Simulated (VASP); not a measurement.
## Relaxed cell of SbAs: a test of cutoff and mesh

Aim: test the relaxed volume of SbAs against cutoff and mesh. The starting structure is a computed structure from the Materials Project.

Main program and level: VASP 6.6.1; Kohn-Sham DFT with plane waves and PAW; PBEsol.

## (1) Starting point

It takes space group R3m (No. 160, trigonal). Conventional cell: a = 4.065 Å, b = 4.065 Å, c = 11.150 Å, α = 90.00°, β = 90.00°, γ = 120.00°. Nearest to Sb lie 6 As at 2.73 to 3.30 Å. Nearest to As lie 6 Sb at 2.73 to 3.30 Å. Farther neighbours are not listed.

## (2) Reference relaxation

This run starts from the cell of an earlier relaxation, which isn't shown; the restart sets up the plane waves anew.

File INCAR:

```
SYSTEM = SbAs
PREC = Accurate
ENCUT = 450
EDIFF = 1E-06
NELM = 100
ISMEAR = 0
SIGMA = 0.03
LREAL = .FALSE.
ALGO = Normal
GGA = PS
LORBIT = 11
LWAVE = .FALSE.
LCHARG = .FALSE.
KPAR = 2
IBRION = 2
NSW = 50
ISIF = 3
EDIFFG = -0.01
```

File POSCAR:

```
SbAs
1.0
    2.0265770393      1.1700447992      3.5425629703
   -2.0265770393      1.1700447992      3.5425629703
    0.0000000000     -2.3400895983      3.5425629703
Sb As
1 1
Direct
    0.7671567902      0.7671567902      0.7671567902
    0.2328452098      0.2328452098      0.2328452098
```

File KPOINTS:

```
Automatic mesh
0
Gamma
6 6 6
0 0 0
```

The projector-augmented-wave data sets are Sb and As (PBE family, release 64).

Run with:

```
> mpirun -np 2 vasp_std
```

What it wrote:

```text
[banner, memory and clock lines left out]
running    2 mpi-ranks, on    1 nodes
 distrk:  each k-point on    1 cores,    2 groups
 distr:  one band on    1 cores,    1 groups

 POSCAR found type information on POSCAR SbAs
 POSCAR found :  2 types and       2 ions
|                                                                             |
|               ----> ADVICE to this user running VASP <----                  |
|                                                                             |
|     You enforced a specific xc type in the INCAR file but a different       |
|     [... a line on the potential file left out ...]
|     I HOPE YOU KNOW WHAT YOU ARE DOING!                                     |
|                                                                             |

 LDA part: xc-table for (Slater+PW92), standard interpolation
 POSCAR, INCAR and KPOINTS ok, starting setup
 FFT: planning ... GRIDC
 FFT: planning ... GRID_SOFT
 FFT: planning ... GRID
 WAVECAR not read
 entering main loop
       N       E                     dE             d eps       ncg     rms          rms(c)
DAV:   1     0.315803998199E+02    0.31580E+02   -0.37607E+03   576   0.807E+02
DAV:   2    -0.836388424276E+01   -0.39944E+02   -0.38998E+02   824   0.123E+02
DAV:   3    -0.978491326456E+01   -0.14210E+01   -0.14160E+01   673   0.283E+01
DAV:   4    -0.979481615482E+01   -0.99029E-02   -0.99007E-02   748   0.275E+00
DAV:   5    -0.979488132104E+01   -0.65166E-04   -0.65165E-04   647   0.208E-01    0.313E+00
DAV:   6    -0.973034260863E+01    0.64539E-01   -0.22036E-01   629   0.197E+00    0.191E+00
DAV:   7    -0.972428877143E+01    0.60538E-02   -0.32162E-02   648   0.105E+00    0.638E-01
DAV:   8    -0.972287186926E+01    0.14169E-02   -0.38941E-03   588   0.355E-01    0.914E-02
DAV:   9    -0.972284726163E+01    0.24608E-04   -0.56254E-04   627   0.157E-01    0.452E-02
DAV:  10    -0.972284780910E+01   -0.54748E-06   -0.25731E-05   631   0.394E-02    0.225E-02
DAV:  11    -0.972284694915E+01    0.85995E-06   -0.17699E-05   607   0.203E-02    0.386E-03
DAV:  12    -0.972284670727E+01    0.24188E-06   -0.15415E-06   300   0.877E-03
   1 F= -.97228467E+01 E0= -.97226116E+01  d E =-.972285E+01
 curvature:   0.00 expect dE= 0.000E+00 dE for cont linesearch  0.000E+00
 trial: gam= 0.00000 g(F)=  0.802E-06 g(S)=  0.117E-04 ort = 0.000E+00 (trialstep = 0.100E+01)
 search vector abs. value=  0.125E-04
 reached required accuracy - stopping structural energy minimisation
```

It took 7 s on 2 MPI ranks of Intel Xeon Platinum 8375C at 2.90GHz (Ice Lake), shared host; peak memory 0.32 GiB; 13 s of CPU time.

Lines that name or quote the potential files are left out of all logs, and their timing lines are given in words.

From OUTCAR (step 2):

```text
ion  position               nearest neighbor table
   1  0.767  0.767  0.767-   2 2.73   2 2.73   2 2.73   2 3.17   2 3.17   2 3.17
   2  0.233  0.233  0.233-   1 2.73   1 2.73   1 2.73   1 3.17   1 3.17   1 3.17

  LATTYP: Found a trigonal (rhomboedric) cell.
 ALAT       =     4.2456768279
 COS(alpha) =     0.5443174852

 Subroutine GETGRP returns: Found  6 space group operations
 (whereof  6 operations were pure point group operations)

The static configuration has the point symmetry C_3v.

 Found     32 irreducible k-points:

   k-points           NKPTS =     32   k-points in BZ     NKDIM =     32   number of bands    NBANDS=      9

   dimension x,y,z NGX =    30 NGY =   30 NGZ =   30
   dimension x,y,z NGXF=    60 NGYF=   60 NGZF=   60

   ENCUT  =  450.0 eV  33.07 Ry    5.75 a.u.   7.34  7.34  7.34*2*pi/ulx,y,z

   NELECT =      10.0000    total number of electrons

 k-points in reciprocal lattice and weights: Automatic mesh
   0.00000000  0.00000000  0.00000000       0.005
   0.16666667  0.00000000  0.00000000       0.028
   0.33333333  0.00000000  0.00000000       0.028
   0.50000000  0.00000000  0.00000000       0.014
   0.16666667  0.16666667  0.00000000       0.028
   0.33333333  0.16666667  0.00000000       0.056
   0.50000000  0.16666667 -0.00000000       0.056
  -0.33333333  0.16666667  0.00000000       0.056
  -0.16666667  0.16666667  0.00000000       0.028
[...]
-0.33333333  0.50000000  0.33333333       0.028
   0.50000000  0.50000000  0.50000000       0.005

 average (electrostatic) potential at core
       1 -86.3506       2 -48.2412

 E-fermi :   6.6378

 k-point     1 :       0.0000    0.0000    0.0000
  band No.  band energies     occupation
      1      -7.2625      2.00000
      2       1.4157      2.00000
      3       4.4211      2.00000
      4       4.6949      2.00000
      5       4.6949      2.00000
      6       8.9292      0.00000
      7       9.7059      0.00000
      8       9.7059      0.00000
      9      12.3044      0.00000

 k-point     2 :       0.1667    0.0000    0.0000
  band No.  band energies     occupation
      1      -6.9324      2.00000
      2       0.1869      2.00000
      3       4.4440      2.00000
      4       4.6087      2.00000
      5       5.1229      2.00000
      6       8.6293      0.00000
      7       8.9110      0.00000
      8       8.9821      0.00000
      9      11.6391      0.00000

 k-point     3 :       0.3333    0.0000    0.0000
  band No.  band energies     occupation
      1      -5.9800      2.00000
      2      -1.9782      2.00000
      3       4.4814      2.00000
      4       4.4978      2.00000
      5       5.6692      2.00000
      6       7.3896      0.00000
      7       7.6230      0.00000
      8       7.8047      0.00000
      9      12.8099      0.00000

  Total        0.0071309      0.0071309     -0.0195394      0.0000000     -0.0000000      0.0000000
  in kB        0.2266840      0.2266840     -0.6211368      0.0000000     -0.0000000      0.0000000
  external PRESSURE =      -0.0559230 kB  Pullay stress =       0.0000000 kB

  energy-cutoff  :      450.00
  volume of cell :       50.40
      direct lattice vectors                 reciprocal lattice vectors
     2.026577039  1.170044799  3.542562970     0.246721437  0.142444688  0.094093834
    -2.026577039  1.170044799  3.542562970    -0.246721437  0.142444688  0.094093834
     0.000000000 -2.340089598  3.542562970     0.000000000 -0.284889377  0.094093834

 POSITION                                       TOTAL-FORCE (eV/Angst)
 -----------------------------------------------------------------------------------
      0.00000      0.00000      8.15310         0.000000      0.000000      0.002883
      0.00000      0.00000      2.47461         0.000000     -0.000000     -0.002883
 -----------------------------------------------------------------------------------
    total drift:                                0.000000      0.000000     -0.000078

  FREE ENERGIE OF THE ION-ELECTRON SYSTEM (eV)
  ---------------------------------------------------
  free  energy   TOTEN  =        -9.7228467073 eV

  energy  without entropy=       -9.7223765493  energy(sigma->0) =       -9.72261163

 reached required accuracy - stopping structural energy minimisation

 total charge
# of ion       s       p       d       tot
------------------------------------------
    1        1.227   1.100   0.046   2.373
    2        1.297   1.378   0.038   2.714
--------------------------------------------------
tot          2.525   2.478   0.083   5.086

[... 3 further parts left out ...]
```

CONTCAR:

```
SbAs
   1.00000000000000
     2.0265770393000002    1.1700447992000000    3.5425629703000001
    -2.0265770393000002    1.1700447992000000    3.5425629703000001
     0.0000000000000000   -2.3400895983000001    3.5425629703000001
  Sb              As
     1     1
Direct
     0.7671567901999978    0.7671567901999978    0.7671567901999978
     0.2328452097999971    0.2328452097999971    0.2328452097999971
```

The run shows no gap at this level; if that holds and bands cross the Fermi level widely, this k-mesh is coarse for it. The PAW data sets were made with PBE, which is usual practice but a small mismatch for other functionals. The run keeps the 6 symmetry operations of its start, so it cannot find a distortion of lower symmetry.

The reference relaxation ends at 25.200 Å³ an atom.

## (3) Relaxation with a cutoff of 210 eV

Against step 2 the input has ENCUT = 210. This run starts from the cell of an earlier relaxation, which isn't shown; the restart sets up the plane waves anew.

INCAR, as its differences from that of step 2:

```diff
@@ -2,3 +2,3 @@
 PREC = Accurate
-ENCUT = 450
+ENCUT = 210
 EDIFF = 1E-06
```

File POSCAR:

```
SbAs
1.0
    2.0250707124      1.1691751209      3.5389918552
   -2.0250707124      1.1691751209      3.5389918552
    0.0000000000     -2.3383502418      3.5389918552
Sb As
1 1
Direct
    0.7670284523      0.7670284523      0.7670284523
    0.2329735477      0.2329735477      0.2329735477
```

KPOINTS is that of step 2.

Run with:

```
> mpirun -np 2 vasp_std
```

What it wrote:

```text
[banner, memory and clock lines left out]
running    2 mpi-ranks, on    1 nodes
[...]
[... a notice as in an earlier step ...]

 LDA part: xc-table for (Slater+PW92), standard interpolation
 POSCAR, INCAR and KPOINTS ok, starting setup
[...]
entering main loop
       N       E                     dE             d eps       ncg     rms          rms(c)
DAV:   1     0.154869618899E+02    0.15487E+02   -0.24763E+03   576   0.432E+02
DAV:   2    -0.909541982449E+01   -0.24582E+02   -0.24004E+02   884   0.927E+01
DAV:   3    -0.978801153920E+01   -0.69259E+00   -0.69208E+00   687   0.185E+01
DAV:   4    -0.979104585064E+01   -0.30343E-02   -0.30340E-02   707   0.137E+00
[...]
DAV:  10    -0.971974770224E+01   -0.92928E-07   -0.22189E-05   631   0.351E-02    0.235E-02
DAV:  11    -0.971974688571E+01    0.81653E-06   -0.17230E-05   605   0.197E-02    0.406E-03
DAV:  12    -0.971974659365E+01    0.29206E-06   -0.15005E-06   295   0.826E-03
   1 F= -.97197466E+01 E0= -.97195115E+01  d E =-.971975E+01
[...]
N       E                     dE             d eps       ncg     rms          rms(c)
DAV:   1    -0.971979162509E+01   -0.44739E-04   -0.99324E-04   608   0.181E-01    0.204E-02
DAV:   2    -0.971977873154E+01    0.12894E-04   -0.27900E-05   614   0.367E-02    0.114E-02
DAV:   3    -0.971977366635E+01    0.50652E-05   -0.17521E-05   669   0.233E-02    0.274E-03
DAV:   4    -0.971977363969E+01    0.26663E-07   -0.57645E-07   295   0.561E-03
   2 F= -.97197736E+01 E0= -.97195386E+01  d E =-.270460E-04
 trial-energy change:   -0.000027  1 .order   -0.000026   -0.000041   -0.000012
 step:   1.3925(harm=  1.3925)  dis= 0.00016  next Energy=    -9.719775 (dE=-0.286E-04)
 reached required accuracy - stopping structural energy minimisation
```

Run time: 2.8 s. Hardware: 2 MPI ranks; peak memory 0.24 GiB.

Parts of OUTCAR (step 3):

```text
  Total        0.0140012      0.0140012     -0.0121104      0.0000000      0.0000000      0.0000000
  in kB        0.4466079      0.4466079     -0.3862955      0.0000000      0.0000000      0.0000000
  external PRESSURE =       0.1689735 kB  Pullay stress =       0.0000000 kB

 POSITION                                       TOTAL-FORCE (eV/Angst)
 -----------------------------------------------------------------------------------
      0.00000      0.00000      8.13560        -0.000000      0.000000     -0.005456
      0.00000      0.00000      2.47092         0.000000      0.000000      0.005456
 -----------------------------------------------------------------------------------
    total drift:                                0.000000     -0.000000     -0.000060

  FREE ENERGIE OF THE ION-ELECTRON SYSTEM (eV)
  ---------------------------------------------------
  free  energy   TOTEN  =        -9.7197736397 eV

  energy  without entropy=       -9.7193034817  energy(sigma->0) =       -9.71953856

[... 2 parts as in an earlier step ...]

[... 2 further parts left out ...]
[key lines of the parts left out:]
E-fermi :   6.6868
```

With a cutoff of 210 eV the cell ends at 25.114 Å³ an atom, -0.34 % from the reference.

## (4) Relaxation with a 4×4×4 mesh

Against step 2 the input has a 4×4×4 mesh. This run starts from the cell of an earlier relaxation, which isn't shown; the restart sets up the plane waves anew.

INCAR, as its differences from that of step 3:

```diff
@@ -2,3 +2,3 @@
 PREC = Accurate
-ENCUT = 210
+ENCUT = 450
 EDIFF = 1E-06
```

File POSCAR:

```
SbAs
1.0
    2.0438765129      1.1800326550      3.4926222277
   -2.0438765129      1.1800326550      3.4926222277
    0.0000000000     -2.3600653098      3.4926222277
Sb As
1 1
Direct
    0.7690342628      0.7690342628      0.7690342628
    0.2309677372      0.2309677372      0.2309677372
```

File KPOINTS:

```
Automatic mesh
0
Gamma
4 4 4
0 0 0
```

Run with:

```
> mpirun -np 2 vasp_std
```

What it wrote:

```text
[... set-up lines as in an earlier step ...]
 entering main loop
       N       E                     dE             d eps       ncg     rms          rms(c)
DAV:   1     0.328249141032E+02    0.32825E+02   -0.35879E+03   234   0.790E+02
DAV:   2    -0.830971258965E+01   -0.41135E+02   -0.40305E+02   352   0.122E+02
DAV:   3    -0.984979144661E+01   -0.15401E+01   -0.15365E+01   269   0.291E+01
DAV:   4    -0.986119412752E+01   -0.11403E-01   -0.11393E-01   286   0.295E+00
[...]
DAV:  10    -0.979010470415E+01    0.60890E-06   -0.25448E-05   244   0.395E-02    0.210E-02
DAV:  11    -0.979010295320E+01    0.17509E-05   -0.15784E-05   245   0.189E-02    0.367E-03
DAV:  12    -0.979010285457E+01    0.98631E-07   -0.13634E-06   119   0.864E-03
   1 F= -.97901029E+01 E0= -.97901029E+01  d E =-.979010E+01
[...]
reached required accuracy - stopping structural energy minimisation
```

Elapsed: 5.6 s, on 2 MPI ranks; peak memory 0.3 GiB; 10 s of CPU time.

From OUTCAR (step 4):

```text
  Total        0.0029852      0.0029852     -0.0160870      0.0000000     -0.0000000      0.0000000
  in kB        0.0946299      0.0946299     -0.5099586      0.0000000     -0.0000000      0.0000000
  external PRESSURE =      -0.1068996 kB  Pullay stress =       0.0000000 kB

 POSITION                                       TOTAL-FORCE (eV/Angst)
 -----------------------------------------------------------------------------------
      0.00000      0.00000      8.05784         0.000000     -0.000000     -0.002899
      0.00000      0.00000      2.42005         0.000000      0.000000      0.002899
 -----------------------------------------------------------------------------------
    total drift:                               -0.000000      0.000000     -0.000205

  FREE ENERGIE OF THE ION-ELECTRON SYSTEM (eV)
  ---------------------------------------------------
  free  energy   TOTEN  =        -9.7901028546 eV

  energy  without entropy=       -9.7901028546  energy(sigma->0) =       -9.79010285

[... 1 part as in an earlier step ...]

[... 3 further parts left out ...]
[key lines of the parts left out:]
E-fermi :   6.2769
```

With a 4×4×4 mesh the cell ends at 25.271 Å³ an atom, +0.28 % from the reference, a by +0.9 % and c by -1.4 %.

(Continued in part 2 of 2.)

[Lines on the potential files, build, host, timing and source positions are cut from VASP's logs without a mark.]

[Logs are printed without paths, hosts, clocks, repeated set-up lines and the standing remarks that a program may print on its own settings, such as how far it seeks lower states.]

[Hosts, paths, dates, database ids (printed as entryN), source tags and the programs' standing remarks are cut or masked in the printed files.]
